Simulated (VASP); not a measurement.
# TiZn3 (Pm-3m) in VASP: notebook

TiZn3 is run at these levels: r2SCAN; tasks: single point.

Everything below comes from runs of VASP 6.6.1. Logs are shortened: lines on timing, memory, paths and dates and some standing lists are left out, and cuts for length are marked.

## Step 1: The cell of the first run

It takes space group Pm-3m (No. 221, cubic). The conventional cell has a = 3.839 Å, b = 3.839 Å, c = 3.839 Å, α = 90.00°, β = 90.00°, γ = 90.00°. Ti (site symmetry m-3m) has 12 Zn at 2.71 Å within 3.6 Å. Zn (site symmetry 4/mmm) has 4 Ti at 2.71 Å and 8 Zn at 2.71 Å within 3.6 Å.

## Step 2: Single point, r2SCAN (14.15 Å³/atom)

Contents of POSCAR:

```
TiZn3
1.0
    3.8394224437      0.0000000000      0.0000000000
    0.0000000000      3.8394224437      0.0000000000
    0.0000000000      0.0000000000      3.8394224437
Ti Zn
1 3
Direct
    0.0000000000      0.0000000000      0.0000000000
    0.0000000000      0.5000000000      0.5000000000
    0.5000000000      0.0000000000      0.5000000000
    0.5000000000      0.5000000000      0.0000000000
```

Contents of INCAR.step1:

```
SYSTEM = TiZn3
PREC     = Accurate       ! precision mode
ENCUT    = 520            ! plane-wave cutoff, eV
ISMEAR   = 0              ! smearing method
SIGMA    = 0.1            ! smearing width, eV
LREAL    = .FALSE.        ! projectors in reciprocal space
LASPH    = .TRUE.         ! aspherical terms in the spheres
NELM     = 100            ! most SCF steps
NBANDS   = 32             ! bands
GGA      = PE             ! functional
ALGO     = Normal         ! electronic algorithm
EDIFF    = 1E-4           ! SCF threshold, eV
LWAVE    = .TRUE.         ! write WAVECAR
LCHARG   = .FALSE.        ! write CHGCAR
```

Contents of INCAR.step2:

```
SYSTEM = TiZn3
PREC     = Accurate       ! precision mode
ENCUT    = 520            ! plane-wave cutoff, eV
EDIFF    = 1E-6           ! SCF threshold, eV
ISMEAR   = 0              ! smearing method
SIGMA    = 0.1            ! smearing width, eV
LREAL    = .FALSE.        ! projectors in reciprocal space
LASPH    = .TRUE.         ! aspherical terms in the spheres
NELM     = 100            ! most SCF steps
ALGO     = Normal         ! electronic algorithm
ISIF     = 2              ! what is computed and relaxed
LWAVE    = .FALSE.        ! write WAVECAR
LCHARG   = .TRUE.         ! write CHGCAR
METAGGA  = R2SCAN         ! meta-GGA
LMIXTAU  = .TRUE.       
LELF     = .TRUE.         ! ELF
LVHAR    = .TRUE.       
NBANDS   = 32             ! bands
ISTART   = 1
```

Contents of KPOINTS:

```
Automatic mesh
0
G
  10 10 10
  0 0 0
```

Potentials or basis: VASP PAW PBE potentials, release 64 (Ti_sv, Zn).

Started as:

```bash
$ cat potpaw_PBE.64/Ti_sv/POTCAR potpaw_PBE.64/Zn/POTCAR > POTCAR
$ cp INCAR.step1 INCAR
$ mpirun -np 1 vasp_std > vasp.out
$ cp INCAR.step2 INCAR
$ mpirun -np 1 vasp_std > vasp.out
```

OUTCAR:

```text
SYSTEM = TiZn3
   PREC = Accurate
   ENCUT = 520
   EDIFF = 1E-6
   ISMEAR = 0
   LREAL = .FALSE.
   LASPH = .TRUE.
   NELM = 100
   ISIF = 2
   METAGGA = R2SCAN
   ISTART = 1

 ion  position               nearest neighbor table
   1  0.000  0.000  0.000-   2 2.71   3 2.71   4 2.71   2 2.71   3 2.71   2 2.71   4 2.71   2 2.71
                             3 2.71   4 2.71   3 2.71   4 2.71
   2  0.000  0.500  0.500-   1 2.71   3 2.71   4 2.71   1 2.71   4 2.71   1 2.71   3 2.71   1 2.71
                             3 2.71   4 2.71   4 2.71   3 2.71
   3  0.500  0.000  0.500-   1 2.71   2 2.71   4 2.71   1 2.71   4 2.71   2 2.71   4 2.71   4 2.71
                             1 2.71   2 2.71   1 2.71   2 2.71
   4  0.500  0.500  0.000-   1 2.71   2 2.71   3 2.71   2 2.71   3 2.71   1 2.71   3 2.71   3 2.71
                             1 2.71   2 2.71   2 2.71   1 2.71

  LATTYP: Found a simple cubic cell.
 ALAT       =     3.8394224437

  Lattice vectors:

 A1 = (   3.8394224437,   0.0000000000,   0.0000000000)
 A2 = (   0.0000000000,   3.8394224437,   0.0000000000)
 A3 = (   0.0000000000,   0.0000000000,   3.8394224437)

Analysis of symmetry for initial positions (statically):
=====================================================================
 Subroutine PRICEL returns:
 Original cell was already a primitive cell.

 Routine SETGRP: Setting up the symmetry group for a
 simple cubic supercell.

 Subroutine GETGRP returns: Found 48 space group operations
[... 9 lines left out ...]

 Routine SETGRP: Setting up the symmetry group for a
 simple cubic supercell.

 Subroutine GETGRP returns: Found 48 space group operations
[... 11 lines left out ...]
                                     Primitive cell

  volume of cell :      56.5976

  direct lattice vectors                    reciprocal lattice vectors
     3.839422444  0.000000000  0.000000000     0.260455841  0.000000000  0.000000000
     0.000000000  3.839422444  0.000000000     0.000000000  0.260455841  0.000000000
     0.000000000  0.000000000  3.839422444     0.000000000  0.000000000  0.260455841

  length of vectors
     3.839422444  3.839422444  3.839422444     0.260455841  0.260455841  0.260455841

  position of ions in fractional coordinates (direct lattice)
     0.000000000  0.000000000  0.000000000
     0.000000000  0.500000000  0.500000000
     0.500000000  0.000000000  0.500000000
     0.500000000  0.500000000  0.000000000
[... 69 lines left out ...]
 SYSTEM =  TiZn3
   PREC   = accura    normal or accurate (medium, high low for compatibility)
   ISTART =      1    job   : 0-new  1-cont  2-samecut
   ICHARG =      0    charge: 1-file 2-atom 10-const
   ISPIN  =      1    spin polarized calculation?
   LNONCOLLINEAR =      F non collinear calculations
   LSORBIT =      F    spin-orbit coupling
   LASPH  =      T    aspherical Exc in radial PAW
   ENCUT  =  520.0 eV  38.22 Ry    6.18 a.u.   7.14  7.14  7.14*2*pi/ulx,y,z
   NELM   =    100;   NELMIN=  2; NELMDL=  0     # of ELM steps
   EDIFF  = 0.1E-05   stopping-criterion for ELM
   LREAL  =      F    real-space projection
   EDIFFG = 0.1E-04   stopping-criterion for IOM
   NSW    =      0    number of steps for IOM
   IBRION =     -1    ionic relax: 0-MD 1-quasi-New 2-CG
   NFREE  =      0    steps in history (QN), initial steepest desc. (CG)
   ISIF   =      2    stress and relaxation
   ISYM   =      2    0-nonsym 1-usesym 2-fastsym
   POTIM  = 0.5000    time-step for ionic-motion
   TEBEG  =    0.0;   TEEND  =   0.0 temperature during run
   PSTRESS=    0.0 pullay stress
   NELECT =      48.0000    total number of electrons
   NUPDOWN=      -1.0000    fix difference up-down
   EMIN   =  10.00;   EMAX   =-10.00  energy-range for DOS
   EFERMI =   0.00;   METHOD = LEGACY
   ISMEAR =     0;   SIGMA  =   0.10  broadening in eV -4-tet -1-fermi 0-gaus
   EFERMI_NEDOS =   21; number of points for ismear=-14 and -15
   IALGO  =     38    algorithm
   IMIX   =      4    mixing-type and parameters
     AMIX     =   0.40;   BMIX     =  1.00
     AMIX_MAG =   1.60;   BMIX_MAG =  1.00
  volume/ion in A,a.u.               =      14.15        95.48
  Fermi-wavevector in a.u.,A,eV,Ry     =   1.549611  2.928340 32.671590  2.401294
  Thomas-Fermi vector in A             =   2.654393
   LORBIT       =      0    0 simple, 1 ext, 2 COOP (PROOUT), +10 PAW based schemes
   METAGGA = R2SCAN    functional components
   LHFCALC =     F    Hartree Fock is set to
   AEXX    =    0.0000 exact exchange contribution
   IVDW    =     0    specifies the selected vdW correction
   LEPSILON=     F    determine dielectric tensor
   LRPA    =     F    only Hartree local field effects (RPA)
 non-spin polarized calculation
 Gauss-broadening in eV      SIGMA  =   0.10
  energy-cutoff  :      520.00
  volume of cell :       56.60
 maximum number of plane-waves:      1568
 NGX is ok and might be reduce to    30
   NGX = 15   NGY = 15   NGZ = 15

 number of electron      47.9999959 magnetization

 Free energy of the ion-electron system (eV)
  ---------------------------------------------------
  ext. energy  EPLUGINS =         0.00000000
  ---------------------------------------------------
  free energy    TOTEN  =       -40.51274031 eV

  energy without entropy =      -40.49442849  energy(sigma->0) =      -40.50358440

 E-fermi :   4.7503     XC(G=0): -13.2189

 val. band max:        4.7478606546   @ k =   0.3000   0.1000   0.1000
 cond. band min:       4.7728514682   @ k =   0.5000   0.3000   0.0000
 fundamental gap:      0.0249908136
 Fermi energy:         4.7502640688

 k-point     1 :       0.0000    0.0000    0.0000
  band No.  band energies     occupation
      1     -54.2660      2.00000
      2     -29.4960      2.00000
      3     -29.4960      2.00000
      4     -29.4960      2.00000
      5      -5.3100      2.00000
      6      -3.3735      2.00000
[... 829 lines left out ...]
     31      12.1857      0.00000
     32      12.2569      0.00000

 [... further k-points ...]
[... 5 lines left out ...]
  --------------------------------------------------------------------------------------
  -------------------------------------------------------------------------------------
  Total        1.5026924      1.5026924      1.5026924      0.0000000      0.0000000      0.0000000
  in kB       42.5385797     42.5385797     42.5385797      0.0000000      0.0000000      0.0000000
  external PRESSURE =      42.5385797 kB  Pullay stress =       0.0000000 kB

 VOLUME and BASIS-vectors are now :
 -----------------------------------------------------------------------------
  energy-cutoff  :      520.00
  volume of cell :       56.60
      direct lattice vectors                 reciprocal lattice vectors
     3.839422444  0.000000000  0.000000000     0.260455841  0.000000000  0.000000000
     0.000000000  3.839422444  0.000000000     0.000000000  0.260455841  0.000000000
     0.000000000  0.000000000  3.839422444     0.000000000  0.000000000  0.260455841

 POSITION                                       TOTAL-FORCE (eV/Angst)
 -----------------------------------------------------------------------------------
      0.00000      0.00000      0.00000         0.000000      0.000000      0.000000
      0.00000      1.91971      1.91971         0.000000      0.000000      0.000000
      1.91971      0.00000      1.91971         0.000000      0.000000      0.000000
      1.91971      1.91971      0.00000         0.000000      0.000000      0.000000
 -----------------------------------------------------------------------------------
    total drift:                                0.000000      0.000000     -0.000000

  FREE ENERGIE OF THE ION-ELECTRON SYSTEM (eV)
  ---------------------------------------------------
  free  energy   TOTEN  =       -40.5127403108 eV

  energy  without entropy=      -40.4944284899  energy(sigma->0) =      -40.50358440
```

OUTCAR.step1:

```text
SYSTEM = TiZn3
   PREC = Accurate
   ENCUT = 520
   ISMEAR = 0
   LREAL = .FALSE.
   LASPH = .TRUE.
[... 1073 lines left out ...]
      0.00000      1.91971      1.91971         0.000000      0.000000      0.000000
      1.91971      0.00000      1.91971         0.000000      0.000000      0.000000
      1.91971      1.91971      0.00000         0.000000      0.000000      0.000000
 -----------------------------------------------------------------------------------
    total drift:                                0.000000      0.000000     -0.000000

  FREE ENERGIE OF THE ION-ELECTRON SYSTEM (eV)
  ---------------------------------------------------
  free  energy   TOTEN  =       -11.8507953843 eV

  energy  without entropy=      -11.8322049682  energy(sigma->0) =      -11.84150018
```

It took 4.6 min on 1 thread of Intel Xeon 6975P-C, shared host; peak memory 0.23 GiB.

What came out:

| Item | Value |
| --- | --- |
| Free energy | -40.5127 eV |
| Pressure | 4.3 GPa |
| Band gap on the k mesh | zero (bands 24 and 25 overlap by 2.45 eV) |

Levels at points of the mesh, in eV from the Fermi level:
```
           k point  band 21  band 22  band 23  band 24  band 25  band 26  band 27  band 28
(0.00, 0.00, 0.00)    -0.68    -0.68     0.18     0.18     0.18     1.75     1.75     1.75
(0.50, 0.00, 0.00)    -6.52    -0.45    -0.45    -0.39     1.74     1.94     4.32     4.57
(0.50, 0.50, 0.00)    -3.78    -3.78    -3.39     0.29     0.29     2.00     2.50     2.65
(0.50, 0.50, 0.50)    -2.44    -2.44    -2.44    -1.69    -1.69    -1.69     2.23     2.23
```

Caveat: the cell stands under pressure; the PAW data sets were made with another functional, which shifts forces and pressure a little.

## Step 3: Single point, r2SCAN (15.02 Å³/atom)

This run uses another cell than the first one, of 15.02 Å³/atom.

Contents of POSCAR:

```
TiZn3
1.0
    3.9170074366      0.0000000000      0.0000000000
    0.0000000000      3.9170074366      0.0000000000
    0.0000000000      0.0000000000      3.9170074366
Ti Zn
1 3
Direct
    0.0000000000      0.0000000000      0.0000000000
    0.0000000000      0.5000000000      0.5000000000
    0.5000000000      0.0000000000      0.5000000000
    0.5000000000      0.5000000000      0.0000000000
```

Contents of INCAR.step1:

```
PREC = Accurate ; ENCUT = 520
ISMEAR = 0 ; SIGMA = 0.1
LREAL = False ; LASPH = True
NELM = 60 ; NBANDS = 32
GGA = PE ; ALGO = Normal
EDIFF = 1E-4 ; LWAVE = True
LCHARG = False
```

Contents of INCAR.step2:

```
PREC = Accurate ; ENCUT = 520
EDIFF = 1E-6 ; ISMEAR = 0
SIGMA = 0.1 ; LREAL = False
LASPH = True ; NELM = 60
ALGO = Normal ; ISIF = 2
LWAVE = False ; LCHARG = False
METAGGA = R2SCAN ; LMIXTAU = True
NBANDS = 32 ; ISTART = 1
```

Contents of KPOINTS:

```
Automatic mesh
0
Gamma
  10 10 10
```

Potentials or basis: VASP PAW PBE potentials, release 64 (Ti_sv, Zn).

Started as:

```bash
$ cat potpaw_PBE.64/Ti_sv/POTCAR potpaw_PBE.64/Zn/POTCAR > POTCAR
$ cp INCAR.step1 INCAR
$ mpirun -np 1 vasp_std > vasp.out
$ cp INCAR.step2 INCAR
$ mpirun -np 1 vasp_std > vasp.out
```

It took 5.1 min on 1 thread of Intel Xeon 6975P-C, shared host; peak memory 0.23 GiB.

Results (log left out):

| Property | Result |
| --- | --- |
| Free energy | -40.5233 eV |
| Pressure | -2.7 GPa |
| Band gap on the k mesh | zero (bands 24 and 25 overlap by 2.34 eV) |

Levels at points of the mesh, in eV from the Fermi level:
```tsv
k point	band 20	band 21	band 22	band 23	band 24	band 25	band 26	band 27	band 28	band 29
(0.00, 0.00, 0.00)	-6.54	-0.71	-0.71	0.19	0.19	0.19	1.61	1.61	1.61	5.77
(0.50, 0.00, 0.00)	-6.54	-6.36	-0.41	-0.41	-0.36	1.60	1.81	3.91	4.32	4.32
(0.50, 0.50, 0.00)	-5.48	-3.77	-3.77	-3.25	0.27	0.27	1.87	2.30	2.48	5.76
(0.50, 0.50, 0.50)	-2.46	-2.46	-2.46	-2.46	-1.63	-1.63	-1.63	2.07	2.07	4.11
```

Caveat: the PAW data sets were made with another functional, which shifts forces and pressure a little.

## Step 4: Single point, r2SCAN

This run uses another cell than the first one, of 15.20 Å³/atom.

Contents of POSCAR:

```
TiZn3
1.0
    3.9322000000      0.0000000000      0.0000000000
    0.0000000000      3.9322000000      0.0000000000
    0.0000000000      0.0000000000      3.9322000000
Ti Zn
1 3
Direct
    0.0000000000      0.0000000000      0.0000000000
    0.0000000000      0.5000000000      0.5000000000
    0.5000000000      0.0000000000      0.5000000000
    0.5000000000      0.5000000000      0.0000000000
```

Contents of INCAR.step1:

```
SYSTEM = TiZn3
PREC = Accurate
ENCUT = 520
ISMEAR = 0
SIGMA = 0.1
LREAL = .FALSE.
LASPH = .TRUE.
NELM = 80
NBANDS = 32
GGA = PE
ALGO = Normal
EDIFF = 1E-4
LWAVE = .TRUE.
LCHARG = .FALSE.
```

Contents of INCAR.step2:

```
SYSTEM = TiZn3
PREC = Accurate
ENCUT = 520
EDIFF = 1E-6
ISMEAR = 0
SIGMA = 0.1
LREAL = .FALSE.
LASPH = .TRUE.
NELM = 80
ALGO = Normal
ISIF = 2
LWAVE = .FALSE.
LCHARG = .FALSE.
METAGGA = R2SCAN
LMIXTAU = .TRUE.
NBANDS = 32
ISTART = 1
```

Contents of KPOINTS:

```
Automatic mesh
0
G
  10 10 10
  0 0 0
```

Started as:

```bash
$ cat potpaw_PBE.64/Ti_sv/POTCAR potpaw_PBE.64/Zn/POTCAR > POTCAR
$ cp INCAR.step1 INCAR
$ mpirun -np 1 vasp_std > vasp.out
$ cp INCAR.step2 INCAR
$ mpirun -np 1 vasp_std > vasp.out
```

Wall time 4.9 min (1 thread of Intel Xeon 6975P-C, shared host); peak memory 0.23 GiB.

The run converged. Its results:

```
Free energy            : -40.5084 eV
Pressure               : -3.9 GPa
Band gap on the k mesh : zero (bands 24 and 25 overlap by 2.32 eV)
```

Levels at points of the mesh, in eV from the Fermi level:
| k point | band 21 | band 22 | band 23 | band 24 | band 25 | band 26 | band 27 | band 28 |
| --- | --- | --- | --- | --- | --- | --- | --- | --- |
| (0.00, 0.00, 0.00) | -0.72 | -0.72 | 0.19 | 0.19 | 0.19 | 1.58 | 1.58 | 1.58 |
| (0.50, 0.00, 0.00) | -6.33 | -0.40 | -0.40 | -0.35 | 1.58 | 1.78 | 3.83 | 4.28 |
| (0.50, 0.50, 0.00) | -3.77 | -3.77 | -3.22 | 0.27 | 0.27 | 1.84 | 2.26 | 2.45 |
| (0.50, 0.50, 0.50) | -2.46 | -2.46 | -2.42 | -1.62 | -1.62 | -1.62 | 2.04 | 2.04 |

Caveat: the cell stands under tension; the PAW data sets were made with another functional, which shifts forces and pressure a little.

## Step 5: Single point, r2SCAN (13.71 Å³/atom)

This run uses another cell than the first one, of 13.71 Å³/atom.

Contents of POSCAR:

```
TiZn3
1.0
    3.7994255471      0.0000000000      0.0000000000
    0.0000000000      3.7994255471      0.0000000000
    0.0000000000      0.0000000000      3.7994255471
Ti Zn
1 3
Direct
    0.0000000000      0.0000000000      0.0000000000
    0.0000000000      0.5000000000      0.5000000000
    0.5000000000      0.0000000000      0.5000000000
    0.5000000000      0.5000000000      0.0000000000
```

Contents of INCAR.step1:

```
PREC = Accurate
ENCUT = 520
ISMEAR = 0
SIGMA = 0.1
LREAL = F
LASPH = T
NELM = 80
NBANDS = 32
GGA = PE
ALGO = Normal
EDIFF = 1E-4
LWAVE = T
LCHARG = F
```

Contents of INCAR.step2:

```
PREC = Accurate
ENCUT = 520
EDIFF = 1E-7
ISMEAR = 0
SIGMA = 0.1
LREAL = F
LASPH = T
NELM = 80
ALGO = Normal
ISIF = 2
LWAVE = F
LCHARG = F
METAGGA = R2SCAN
LMIXTAU = T
NBANDS = 32
ISTART = 1
```

Contents of KPOINTS:

```
Automatic mesh
0
Gamma
  10 10 10
```

Started as:

```bash
$ cat potpaw_PBE.64/Ti_sv/POTCAR potpaw_PBE.64/Zn/POTCAR > POTCAR
$ cp INCAR.step1 INCAR
$ mpirun -np 1 vasp_std > vasp.out
$ cp INCAR.step2 INCAR
$ mpirun -np 1 vasp_std > vasp.out
```

Run time: 2.6 min. Hardware: 1 thread of Intel Xeon 6975P-C (Granite Rapids), shared host; peak memory 0.22 GiB.

The run converged. Its results:

```
Free energy            : -40.4425 eV
Pressure               : 8.9 GPa
Band gap on the k mesh : zero (bands 24 and 25 overlap by 2.50 eV)
```

Levels at points of the mesh, in eV from the Fermi level:
```
           k point  band 20  band 21  band 22  band 23  band 24  band 25  band 26  band 27  band 28  band 29
(0.00, 0.00, 0.00)    -6.58    -0.66    -0.66     0.18     0.18     0.18     1.83     1.83     1.83     6.51
(0.50, 0.00, 0.00)    -6.60    -6.58    -0.47    -0.47    -0.41     1.81     2.02     4.54     4.71     4.71
(0.50, 0.50, 0.00)    -5.85    -3.78    -3.78    -3.47     0.30     0.30     2.08     2.62     2.74     6.11
(0.50, 0.50, 0.50)    -2.80    -2.43    -2.43    -2.43    -1.72    -1.72    -1.72     2.32     2.32     4.68
```

Caveat: the cell stands under pressure; the PAW data sets were made with another functional, which shifts forces and pressure a little.

## Step 6: Overview

| cell | gap on the mesh (eV) | pressure (GPa) |
| --- | --- | --- |
| a = 3.839 Å, 4 atoms | none | 4.3 |
| a = 3.917 Å, 4 atoms | none | -2.7 |
| a = 3.932 Å, 4 atoms | none | -3.9 |
| a = 3.799 Å, 4 atoms | none | 8.9 |

Alike in all rows: task single point; level r2SCAN; potentials or basis VASP PAW PBE potentials, release 64 (Ti_sv, Zn); no spin polarisation; k mesh 10 × 10 × 10; cutoff (eV) 520; smearing gaussian 0.1 eV.

Caveats: the PAW data sets were made with another functional, which shifts forces and pressure a little; the cell stands under pressure (at least some runs); the cell stands under tension (at least some runs).

Total energies depend on the potentials used, so only differences within one code and one set of settings carry meaning.
